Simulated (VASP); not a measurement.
# MgRh (P4mm) in VASP: further runs, part 2 of 2

VASP 6.6.1.

**3. Single point, r2SCAN (all Mg atoms moved +0.312 Å, as atom 1 along Cartesian [0 0 1])**

POSCAR reads:

```
MgRh
1.0
    3.0992000000      0.0000000000      0.0000000000
    0.0000000000      3.0992000000      0.0000000000
    0.0000000000      0.0000000000      3.0992000000
Mg Rh
1 1
Direct
    0.0000000000      0.0000000000      0.1008324729
    0.5000000000      0.5000000000      0.5000000000
```

INCAR.step1 reads:

```
SYSTEM = MgRh
  PREC = Accurate
  ENCUT = 520
  ISMEAR = 0
  SIGMA = 0.15
  LREAL = .False.
  LASPH = .True.
  NELM = 80
  NBANDS = 16
  GGA = PE
  ALGO = Normal
  EDIFF = 1E-4
  LWAVE = .True.
  LCHARG = .False.
```

INCAR.step2 reads:

```
SYSTEM = MgRh
  PREC = Accurate
  ENCUT = 520
  EDIFF = 1E-7
  ISMEAR = 0
  SIGMA = 0.15
  LREAL = .False.
  LASPH = .True.
  NELM = 80
  ALGO = Normal
  ISIF = 2
  LWAVE = .False.
  LCHARG = .True.
  METAGGA = R2SCAN
  LMIXTAU = .True.
  LELF = .True.
  LVHAR = .True.
  NBANDS = 16
  ISTART = 1
```

KPOINTS reads:

```
regular mesh
0
Gamma
  16 16 16
  0 0 0
```

Potentials or basis: VASP PAW PBE potentials, release 64 (Mg, Rh_pv).

Started as:

```console
$ cat potpaw_PBE.64/Mg/POTCAR potpaw_PBE.64/Rh_pv/POTCAR > POTCAR
$ cp INCAR.step1 INCAR
$ mpirun -np 1 vasp_std > vasp.out
$ cp INCAR.step2 INCAR
$ mpirun -np 1 vasp_std > vasp.out
```

OUTCAR:

```text
SYSTEM = MgRh
   PREC = Accurate
   ENCUT = 520
   EDIFF = 1E-7
   ISMEAR = 0
   LREAL = .False.
   LASPH = .True.
   NELM = 80
   ISIF = 2
   METAGGA = R2SCAN
   ISTART = 1

 ion  position               nearest neighbor table
   1  0.000  0.000  0.101-   2 2.52   2 2.52   2 2.52   2 2.52   2 2.88   2 2.88   2 2.88   2 2.88

   2  0.500  0.500  0.500-   1 2.52   1 2.52   1 2.52   1 2.52   1 2.88   1 2.88   1 2.88   1 2.88

  LATTYP: Found a simple cubic cell.
 ALAT       =     3.0992000000

  Lattice vectors:
[... 646 lines left out ...]

  FORCE on cell =-STRESS in cart. coord.  units (eV):
  Direction    XX          YY          ZZ          XY          YZ          ZX
  --------------------------------------------------------------------------------------
  -------------------------------------------------------------------------------------
  Total        0.8251886      0.8251886     -0.0731313      0.0000000      0.0000000      0.0000000
  in kB       44.4135005     44.4135005     -3.9360893      0.0000000      0.0000000      0.0000000
  external PRESSURE =      28.2969706 kB  Pullay stress =       0.0000000 kB

 VOLUME and BASIS-vectors are now :
 -----------------------------------------------------------------------------
  energy-cutoff  :      520.00
  volume of cell :       29.77
      direct lattice vectors                 reciprocal lattice vectors
     3.099200000  0.000000000  0.000000000     0.322663913  0.000000000  0.000000000
     0.000000000  3.099200000  0.000000000     0.000000000  0.322663913  0.000000000
     0.000000000  0.000000000  3.099200000     0.000000000  0.000000000  0.322663913

 POSITION                                       TOTAL-FORCE (eV/Angst)
 -----------------------------------------------------------------------------------
      0.00000      0.00000      0.31250         0.000000     -0.000000     -1.717601
      1.54960      1.54960      1.54960        -0.000000      0.000000      1.717601
 -----------------------------------------------------------------------------------
    total drift:                                0.000000     -0.000000      0.000987

  FREE ENERGIE OF THE ION-ELECTRON SYSTEM (eV)
  ---------------------------------------------------
  free  energy   TOTEN  =       -28.9831103268 eV

  energy  without entropy=      -28.9712570833  energy(sigma->0) =      -28.97718371
```

OUTCAR.step1:

```text
SYSTEM = MgRh
   PREC = Accurate
   ENCUT = 520
   ISMEAR = 0
   LREAL = .False.
   LASPH = .True.
[... 679 lines left out ...]
      0.00000      0.00000      0.31250         0.000000      0.000000     -1.765246
      1.54960      1.54960      1.54960         0.000000      0.000000      1.765246
 -----------------------------------------------------------------------------------
    total drift:                                0.000000     -0.000000      0.001445

  FREE ENERGIE OF THE ION-ELECTRON SYSTEM (eV)
  ---------------------------------------------------
  free  energy   TOTEN  =        -9.3734926441 eV

  energy  without entropy=       -9.3598861703  energy(sigma->0) =       -9.36668941
```

Wall time 4 min (1 thread of Intel Xeon Platinum 8488C (Sapphire Rapids), shared host); peak memory 0.31 GiB.

Results:

```
Free energy            : -28.9831 eV
Pressure               : 2.8 GPa
Largest force          : 1.718 eV/Å
Band gap on the k mesh : zero (an odd number of electrons rules out a gap without spin polarisation)
```

Forces in eV/Å, atoms in the order of the input:
```
Mg   0.000  0.000 -1.718
Rh   0.000  0.000  1.718
```

Caveat: the cell differs from its parent crystal (all Mg atoms moved +0.312 Å, as atom 1 along Cartesian [0 0 1]); the PAW data sets were made with another functional, which shifts forces and pressure a little.

**4. Single point, r2SCAN (all Mg atoms moved +0.188 Å, as atom 1 along Cartesian [0 0 1])**

Changes to POSCAR since step 3:

```diff
@@ -8,3 +8,3 @@
 Direct
-    0.0000000000      0.0000000000      0.1008324729
+    0.0000000000      0.0000000000      0.0604994837
     0.5000000000      0.5000000000      0.5000000000
```

INCAR.step1 reads:

```
  ALGO = Normal
  EDIFF = 1E-4
  ENCUT = 520
  GGA = PE
  ISMEAR = 0
  LASPH = True
  LCHARG = False
  LREAL = False
  LWAVE = True
  NBANDS = 16
  NELM = 80
  PREC = Accurate
  SIGMA = 0.15
```

INCAR.step2 reads:

```
  ALGO = Normal
  EDIFF = 1E-7
  ENCUT = 520
  ISIF = 2
  ISMEAR = 0
  ISTART = 1
  LASPH = True
  LCHARG = False
  LMIXTAU = True
  LREAL = False
  LWAVE = False
  METAGGA = R2SCAN
  NBANDS = 16
  NELM = 80
  PREC = Accurate
  SIGMA = 0.15
```

KPOINTS reads:

```
k-points
0
Gamma
  16 16 16
```

Started as:

```console
$ cat potpaw_PBE.64/Mg/POTCAR potpaw_PBE.64/Rh_pv/POTCAR > POTCAR
$ cp INCAR.step1 INCAR
$ mpirun -np 1 vasp_std > vasp.out
$ cp INCAR.step2 INCAR
$ mpirun -np 1 vasp_std > vasp.out
```

Wall time 4.3 min (1 thread of Intel Xeon Platinum 8488C (Sapphire Rapids), shared host); peak memory 0.31 GiB.

Results (log left out):

- Free energy: -29.1565 eV
- Pressure: 0.3 GPa
- Largest force: 1.049 eV/Å
- Band gap on the k mesh: zero (an odd number of electrons rules out a gap without spin polarisation)

Forces in eV/Å, atoms in the order of the input:
```
Mg   0.000  0.000 -1.049
Rh   0.000  0.000  1.049
```

Stress tensor (GPa, compression positive):
```
 0.85  0.00  0.00
 0.00  0.85  0.00
 0.00  0.00 -0.86
```

Levels at points of the mesh, in eV from the Fermi level:
```csv
k point,band 5,band 6,band 7,band 8,band 9,band 10,band 11,band 12,band 13,band 14
"(0.00, 0.00, 0.00)",-3.04,-3.00,-0.33,-0.28,-0.28,8.81,8.90,8.90,12.05,12.18
"(0.50, 0.00, 0.00)",-2.61,-2.48,-1.41,-1.37,-0.15,1.84,9.77,12.47,12.57,15.15
"(0.00, 0.00, 0.50)",-2.60,-2.51,-1.36,-1.36,-0.19,1.87,9.76,12.41,12.41,16.06
"(0.50, 0.50, 0.00)",-2.58,-1.22,-1.22,0.75,0.75,0.77,4.83,7.77,15.67,15.67
"(0.00, 0.50, 0.50)",-2.65,-1.25,-1.21,0.74,0.74,0.80,4.88,7.81,15.58,16.01
"(0.50, 0.50, 0.50)",-3.32,-3.32,0.83,0.84,4.79,4.79,4.86,8.00,9.60,9.60
```

Caveat: the cell differs from its parent crystal (all Mg atoms moved +0.188 Å, as atom 1 along Cartesian [0 0 1]); the PAW data sets were made with another functional, which shifts forces and pressure a little.

**5. The runs side by side**

```tsv
cell	gap on the mesh (eV)	pressure (GPa)	largest force (eV/Å)
as given, atomic positions A	none	6.5	2.33
as given, atomic positions B	none	2.8	1.72
as given, atomic positions C	none	0.3	1.05
```

Alike in all rows: task single point; level r2SCAN; potentials or basis VASP PAW PBE potentials, release 64 (Mg, Rh_pv); no spin polarisation; k mesh 16 × 16 × 16; cutoff (eV) 520; smearing gaussian 0.15 eV.

Caveats: the PAW data sets were made with another functional, which shifts forces and pressure a little; the stress differs along the axes, from -0 to 10 GPa (at least some runs).

Total energies depend on the potentials used, so only differences within one code and one set of settings carry meaning.
